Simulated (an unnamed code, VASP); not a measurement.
**SnPt3 in two plane-wave programs**

Aim: how closely do two programs agree when they are given the same cell, functional and k mesh? The cell is taken from a series of runs on this material, whose earlier steps may have relaxed, scaled, displaced or heated it; both programs get it as it stands.

Main program and level: unnamed code; plane waves, with VASP 6.6.1 beside it; PBEsol.

### 1. Set-up

The structure is cubic, space group Pm-3m (No. 221). The conventional cell has a = 4.000 Å, b = 4.000 Å, c = 4.000 Å, α = 90.00°, β = 90.00°, γ = 90.00°. Nearest to Sn lie 12 Pt at 2.83 Å. Nearest to Pt lie 4 Sn at 2.83 Å and 8 Pt at 2.83 Å. Farther neighbours are not listed.

### 2. VASP: single point, PBEsol

With cell and atoms fixed, the geometry can't cause a difference; cores, projectors, grids and the points listed under the comparison can.

Lines of VASP's logs that name or quote its potential files are left out.

INCAR reads:

```
SYSTEM = SnPt3
PREC = Accurate
ENCUT = 500
EDIFF = 1E-06
NELM = 120
ISMEAR = 0
SIGMA = 0.1
LREAL = .FALSE.
ALGO = Normal
GGA = PS
NBANDS = 28
LASPH = .TRUE.
LORBIT = 11
LWAVE = .FALSE.
LCHARG = .FALSE.
ISIF = 2
GGA_COMPAT = .FALSE.
```

POSCAR reads:

```
SnPt3
1.0
    4.0000000000      0.0000000000      0.0000000000
    0.0000000000      4.0000000000      0.0000000000
    0.0000000000      0.0000000000      4.0000000000
Sn Pt
1 3
Direct
    0.0000000000      0.0000000000      0.0000000000
    0.0000000000      0.5000000000      0.5000000000
    0.5000000000      0.0000000000      0.5000000000
    0.5000000000      0.5000000000      0.0000000000
```

KPOINTS reads:

```
Automatic mesh
0
Gamma
4 4 4
0 0 0
```

PAW data sets: Sn_d and Pt (PBE family, release 64).

Launch:

```console
mpirun -np 1 vasp_std
```

Numbers of over 12 decimals in the logs are rounded to 6 here.

The log of the run:

```text
[banner, memory and clock lines left out]
running    1 mpi-ranks, on    1 nodes
 distrk:  each k-point on    1 cores,    1 groups
 distr:  one band on    1 cores,    1 groups

 POSCAR found type information on POSCAR SnPt
 POSCAR found :  2 types and       4 ions
|                                                                             |
|               ----> ADVICE to this user running VASP <----                  |
|                                                                             |
|     You enforced a specific xc type in the INCAR file but a different       |
|     [... a line on the potential file left out ...]
|     I HOPE YOU KNOW WHAT YOU ARE DOING!                                     |
|                                                                             |

 LDA part: xc-table for (Slater+PW92), standard interpolation
 POSCAR, INCAR and KPOINTS ok, starting setup
 FFT: planning ... GRIDC
 FFT: planning ... GRID_SOFT
 FFT: planning ... GRID
 WAVECAR not read
 entering main loop
       N       E                     dE             d eps       ncg     rms          rms(c)
DAV:   1     0.415195368454E+03    0.41520E+03   -0.20815E+04   592   0.211E+03
DAV:   2     0.156588227871E+02   -0.39954E+03   -0.38521E+03   612   0.544E+02
DAV:   3    -0.262959794584E+02   -0.41955E+02   -0.39950E+02   628   0.137E+02
DAV:   4    -0.278316963911E+02   -0.15357E+01   -0.15177E+01   636   0.256E+01
DAV:   5    -0.278734083440E+02   -0.41712E-01   -0.41647E-01   672   0.452E+00    0.194E+01
DAV:   6    -0.269049159448E+02    0.96849E+00   -0.25526E+00   604   0.108E+01    0.953E+00
DAV:   7    -0.267792817744E+02    0.12563E+00   -0.18841E-01   740   0.438E+00    0.380E+00
DAV:   8    -0.267645685859E+02    0.14713E-01   -0.27760E-02   720   0.136E+00    0.281E-01
DAV:   9    -0.267631138802E+02    0.14547E-02   -0.71206E-03   676   0.992E-01    0.701E-02
DAV:  10    -0.267631189643E+02   -0.50841E-05   -0.23041E-04   756   0.153E-01    0.204E-02
DAV:  11    -0.267631176029E+02    0.13614E-05   -0.13619E-05   672   0.299E-02    0.992E-03
DAV:  12    -0.267631183803E+02   -0.77742E-06   -0.11437E-06   372   0.998E-03
   1 F= -.26763118E+02 E0= -.26758119E+02  d E =-.999970E-02
```

OUTCAR, selected parts (step 2):

```text
ion  position               nearest neighbor table
   1  0.000  0.000  0.000-   2 2.83   3 2.83   4 2.83   2 2.83   3 2.83   2 2.83   4 2.83   2 2.83
                             3 2.83   4 2.83   3 2.83   4 2.83
   2  0.000  0.500  0.500-   1 2.83   3 2.83   4 2.83   1 2.83   4 2.83   1 2.83   3 2.83   1 2.83
                             3 2.83   4 2.83   4 2.83   3 2.83
   3  0.500  0.000  0.500-   1 2.83   2 2.83   4 2.83   1 2.83   4 2.83   2 2.83   4 2.83   4 2.83
                             1 2.83   2 2.83   1 2.83   2 2.83
   4  0.500  0.500  0.000-   1 2.83   2 2.83   3 2.83   2 2.83   3 2.83   1 2.83   3 2.83   3 2.83
                             1 2.83   2 2.83   2 2.83   1 2.83

  LATTYP: Found a simple cubic cell.
 ALAT       =     4.0000000000

 Subroutine GETGRP returns: Found 48 space group operations
 (whereof 48 operations were pure point group operations)

The static configuration has the point symmetry O_h .

 Found     10 irreducible k-points:

   k-points           NKPTS =     10   k-points in BZ     NKDIM =     10   number of bands    NBANDS=     28

   dimension x,y,z NGX =    30 NGY =   30 NGZ =   30
   dimension x,y,z NGXF=    60 NGYF=   60 NGZF=   60

   ENCUT  =  500.0 eV  36.75 Ry    6.06 a.u.   7.29  7.29  7.29*2*pi/ulx,y,z

   NELECT =      44.0000    total number of electrons

 k-points in reciprocal lattice and weights: Automatic mesh
   0.00000000  0.00000000  0.00000000       0.016
   0.25000000  0.00000000  0.00000000       0.094
   0.50000000  0.00000000  0.00000000       0.047
   0.25000000  0.25000000  0.00000000       0.188
   0.50000000  0.25000000  0.00000000       0.188
   0.50000000  0.50000000  0.00000000       0.047
   0.25000000  0.25000000  0.25000000       0.125
   0.50000000  0.25000000  0.25000000       0.188
   0.50000000  0.50000000  0.25000000       0.094
   0.50000000  0.50000000  0.50000000       0.016

 average (electrostatic) potential at core
       1 -95.4342       2 -62.0631       3 -62.0631       4 -62.0631

 E-fermi :  11.9999

 k-point     1 :       0.0000    0.0000    0.0000
  band No.  band energies     occupation
    ...
     20      10.5871      2.00000
     21      11.4129      2.00000
     22      11.9684      1.34349
     23      11.9684      1.34348
     24      11.9684      1.34348
     25      14.7614      0.00000
     26      18.0595      0.00000
     27      18.0595      0.00000
     28      19.5463      0.00000

 k-point     2 :       0.2500    0.0000    0.0000
  band No.  band energies     occupation
    ...
     18      10.2070      2.00000
     19      10.2070      2.00000
     20      10.4554      2.00000
     21      10.8447      2.00000
     22      11.9702      1.32554
     23      13.3126      0.00000
     24      13.3126      0.00000
     25      14.5926      0.00000
     26      17.9147      0.00000
     27      18.8835      0.00000
    ...

 k-point     3 :       0.5000    0.0000    0.0000
  band No.  band energies     occupation
    ...
     18       9.3230      2.00000
     19       9.3230      2.00000
     20       9.4440      2.00000
     21      10.6944      2.00000
     22      11.9720      1.30671
     23      13.6341      0.00000
     24      15.7306      0.00000
     25      15.7306      0.00000
     26      17.1389      0.00000
     27      17.1389      0.00000
    ...

  Total        0.4546441      0.4546441      0.4546441      0.0000000     -0.0000000      0.0000000
  in kB       11.3815698     11.3815698     11.3815698      0.0000000     -0.0000000      0.0000000
  external PRESSURE =      11.3815698 kB  Pullay stress =       0.0000000 kB

  energy-cutoff  :      500.00
  volume of cell :       64.00
      direct lattice vectors                 reciprocal lattice vectors
     4.000000000  0.000000000  0.000000000     0.250000000  0.000000000  0.000000000
     0.000000000  4.000000000  0.000000000     0.000000000  0.250000000  0.000000000
     0.000000000  0.000000000  4.000000000     0.000000000  0.000000000  0.250000000

 POSITION                                       TOTAL-FORCE (eV/Angst)
 -----------------------------------------------------------------------------------
      0.00000      0.00000      0.00000         0.000000      0.000000      0.000000
      0.00000      2.00000      2.00000         0.000000      0.000000      0.000000
      2.00000      0.00000      2.00000         0.000000      0.000000      0.000000
      2.00000      2.00000      0.00000         0.000000      0.000000      0.000000
 -----------------------------------------------------------------------------------
    total drift:                                0.000000      0.000000     -0.000000

  FREE ENERGIE OF THE ION-ELECTRON SYSTEM (eV)
  ---------------------------------------------------
  free  energy   TOTEN  =       -26.7631183803 eV

  energy  without entropy=      -26.7531186771  energy(sigma->0) =      -26.75811853

 total charge
# of ion       s       p       d       tot
------------------------------------------
    1        1.065   1.110  10.151  12.326
    2        0.607   0.568   8.176   9.351
    3        0.607   0.568   8.176   9.351
    4        0.607   0.568   8.176   9.351
--------------------------------------------------
tot          2.886   2.815  34.679  40.379

[... 3 further parts left out ...]
```

The k-mesh is coarse for a metal.

The run ends at a pressure of 1.14 GPa.

### 3. The unnamed code: single point, PBEsol

The unnamed code runs on its default PAW (the set named soft_2) files.

The same cell, functional, mesh and smearing now go to the unnamed code, which takes its cutoff from its data sets.

input.yaml reads:

```yaml
crystal:
  lattice:
    - [4.0, 0.0, 0.0]
    - [0.0, 4.0, 0.0]
    - [0.0, 0.0, 4.0]
  atoms:
    - { symbol: Sn, position: [0.0, 0.0, 0.0] }
    - { symbol: Pt, position: [0.0, 0.5, 0.5] }
    - { symbol: Pt, position: [0.5, 0.0, 0.5] }
    - { symbol: Pt, position: [0.5, 0.5, 0.0] }
kpoints:
  mp_grid: { grid: [4, 4, 4] }
hamiltonian:
  xc: pbesol
scf:
  occupations: { method: gaussian, width: 0.1 }
output:
  forces: true
  stress: true
  eigenvalues: true
```

Launch:

```console
dft run input.yaml --threads 4 --pin off --max-ram 10240MiB --backend cpu --events-out ev --progress --plain --runs-dir out
```

The log of the run:

```text
Engine: dft, aarch64-unknown-linux-gnu
Pseudopotentials: kind: paw
Pseudopotential: Sn, paw, valence charge 14, recommended cutoff 420 eV (normal), Sn.paw
Pseudopotential: Pt, paw, valence charge 18, recommended cutoff 420 eV (normal), Pt.paw
Functional definition: PBEsol
  exchange = pbesol_x
  correlation = pbesol_c
Crystal: 4 atoms, lattice volume = 64.000 Å³
Basis set: ecut = 420 eV, 1237 PW (Γ), exchange–correlation on 54×54×54 points (8 copies of the dense FFT grid, shifted against one another)
Bands: 41, of which v1, the nominal top of the filled ones, is band 34 counted from 1 (33 counted from 0)
Symmetry: 48 space group operations
Space group: Pm-3m (ITA 221), of the structure as read, at distance tolerance 4.0e-5 Å
k-points: 10 of 64
Non-local potential: Sn, projectors of the file, l = 0: 2, l = 1: 2, l = 2: 2, l = 3: 2
Non-local potential: Pt, projectors of the file, l = 0: 3, l = 1: 2, l = 2: 2, l = 3: 1
PAW form: soft (Blöchl's): semilocal exchange-correlation on the pseudo side does not see the compensation charge
PAW frozen core: Sn, regenerated for the run's functional, and the local potential with it (the file was generated under x = pbe(κ = 0.804, μ = 0.219515), c = pbe(β = 0.066725))
PAW frozen core: Pt, regenerated for the run's functional, and the local potential with it (the file was generated under x = pbe(κ = 0.804, μ = 0.219515), c = pbe(β = 0.066725))
PAW one-centre angular grid: Sn, 590 points (default); XC on 64 Gauss nodes
PAW one-centre angular grid: Pt, 590 points (default); XC on 64 Gauss nodes
Initial density: superposition of atomic densities (neutral atoms: chi_scale 0, normalization atom), corrected by the library's trained network
Initial wavefunctions: pseudopotential atomic-orbital guess
Functional: x = pbesol(κ = 0.804, μ = 0.123457), c = pbesol(β = 0.046)
SCF iter   1: F=—  HF=-43102.853603 eV  |F-HF|=—  |Δ(HF+E_count)|=         —  Δρ=5.15e-3  dr2=9.42e-3  ethr=1.77e-3  ⟨swp⟩=6.4  Hψ=1542  notcnv=0
preconditioner: auto → Resta (q_TF=auto, 2.756 Å⁻¹)  ε∞=6.7  [insulator: Δε(μ)=0.222 eV  Ē_g=12.853 eV  σ=0.100 eV  W_gap=0.65  n_scr=26 (ndim 8)  ℏωp=30.8 eV  f_vac=0.000  D(μ)=1.98/eV (n_scr^D=18)  ε∞_Penn≈6.7]
SCF iter   2: F=—  HF=-43102.851767 eV  |F-HF|=—  |Δ(HF+E_count)|=   1.84e-3  Δρ=2.61e-3  dr2=2.37e-3  ethr=1.38e-5  ⟨swp⟩=2.3  Hψ=655  notcnv=0
SCF iter   3: F=—  HF=-43102.851241 eV  |F-HF|=—  |Δ(HF+E_count)|=   5.25e-4  Δρ=4.34e-4  dr2=1.24e-4  ethr=3.49e-6  ⟨swp⟩=2.2  Hψ=577  notcnv=0
automatic band count: iteration 3 solves 40 bands in place of 41: the levels show a gap, and the empty bands left out lie too high to hold charge; the band table lists the bands solved (type scf.n_extra_bands for more)
SCF iter   4: F=—  HF=-43102.851220 eV  |F-HF|=—  |Δ(HF+E_count)|=   2.19e-5  Δρ=7.53e-5  dr2=3.21e-6  ethr=1.83e-7  ⟨swp⟩=2.0  Hψ=531  notcnv=0
SCF iter   5: F=—  HF=-43102.851236 eV  |F-HF|=—  |Δ(HF+E_count)|=   1.70e-5  Δρ=2.16e-5  dr2=2.23e-7  ethr=4.72e-9  ⟨swp⟩=2.0  Hψ=593  notcnv=0
SCF iter   6: F=-43102.851236 eV  HF=-43102.851236 eV  |F-HF|=6.84e-10  |Δ(HF+E_count)|=   3.80e-8  Δρ=3.05e-6  dr2=3.76e-9  ethr=1.47e-10  ⟨swp⟩=7.0  Hψ=1542  notcnv=0
SCF 1 converged in 6 iterations: F = -43102.851236 eV  dr2 = 3.76e-9
  greatest PAW one-centre occupation: 1.000 electrons in one spin orbital (limit 2), on the Pt atom at site 3 (counted from 0), in its partial waves of l = 0
SCF converged after 6 iterations
Free energy (F): -43102.851236 eV
Harris-Foulkes:  -43102.851236 eV  (|F-HF|=6.84e-10)
Internal energy: -43102.841256 eV  (E = F + TS)
E sigma→0 (E₀):  -43102.846246 eV
Entropy (-TS):   -0.009981 eV (-2.495 meV/atom)
Fermi energy:    21.746187 eV
--- Per-component energies (eV) ---
  E_band       = -429.521676
  E_kinetic    = 2109.228563
  E_local      = -5170.868498  (includes V_loc(G=0)·N_el)
  E_nonlocal   = 581.080234
  E_hartree    = 2147.306719
  E_xc         = -1161.793720
  E_vxc        = -1006.656914  (∫ρ·V_xc dr)
  E_paw        = -32020.292806  (= ΣΔE_a)
  E_vpaw       = -1236.919729  (= ΣTr[D̂ρ^β])
  E_aug_tail   = 0.000561  (compensation charges beyond the density's cutoff)
  E_ewald      = -9588.648090
  E_core_change = 1.145783  (= ΣΔE_core)
  E_smearing   = -0.009981  (= −TS)
  E_closure    = -0.000000  (closes the sum)
  Σ components = -43102.851236   (vs F -43102.851236, Δ=0.00e0)
--- Forces (eV/Å), atoms counted from 1 ---
  atom   1  Sn    -0.00000000     0.00000000     0.00000000
  atom   2  Pt     0.00000000    -0.00000000     0.00000000
  atom   3  Pt     0.00000000    -0.00000000     0.00000000
  atom   4  Pt     0.00000000     0.00000000    -0.00000000
  max |Σ_I F_I| component: 1.33e-28 eV/Å
--- Stress (GPa, compression-positive) ---
        1.194999       0.000000      -0.000000
        0.000000       1.194999       0.000000
        0.000000       0.000000       1.194999
  P = ⅓ Tr σ = 1.1950 GPa (11.950 kbar)
--- Band table (eV; the first three rows and the last of 10) ---
  k-point 0: bands = [... 30 lower, 20.3279, 20.3279, 21.1635, 21.7147, 21.7147, 21.7147, 24.5090, 27.8177, ... 2 higher]
  k-point 1: bands = [... 30 lower, 19.9517, 20.1987, 20.5919, 21.7165, 23.0607, 23.0607, 24.3426, 27.6744, ... 2 higher]
  k-point 2: bands = [... 30 lower, 19.0658, 19.1909, 20.4371, 21.7182, 23.3847, 25.4797, 25.4797, 26.8881, ... 2 higher]
  k-point 9: bands = [... 30 lower, 19.4652, 19.4652, 20.7503, 21.2547, 21.2547, 21.2547, 22.4927, 25.2065, ... 2 higher]
```

The job ended after 0.99 s (4 threads of Arm Neoverse V2, shared host; peak memory 0.34 GiB).

The run ends at a pressure of 1.19 GPa.

### 4. Comparison

Known differences besides the potentials themselves: the data sets hold 68 valence electrons in the unnamed code (on its default PAW (the set named soft_2) files) and 44 in VASP; the cutoff is 420 eV in the unnamed code and 500 eV in VASP; the unnamed code makes its cores anew for this functional, VASP keeps those of its PBE data sets. Total energies have different zeros and are not compared.

Both answers:

| quantity | unnamed code | VASP | difference |
| --- | --- | --- | --- |
| pressure (GPa) | 1.20 | 1.14 | +0.06 |

(Part 1 of 2 ends here.)

[Lines on the potential files, build, host, timing and source positions are cut from VASP's logs without a mark.]

[Logs are printed without paths, hosts, clocks, repeated set-up lines and the standing remarks that a program may print on its own settings, such as how far it seeks lower states.]

[Hosts, paths, dates, database ids (printed as entryN), source tags and the programs' standing remarks are cut or masked in the printed files.]

[VASP runs that did not converge can be left out without a line of their own.]
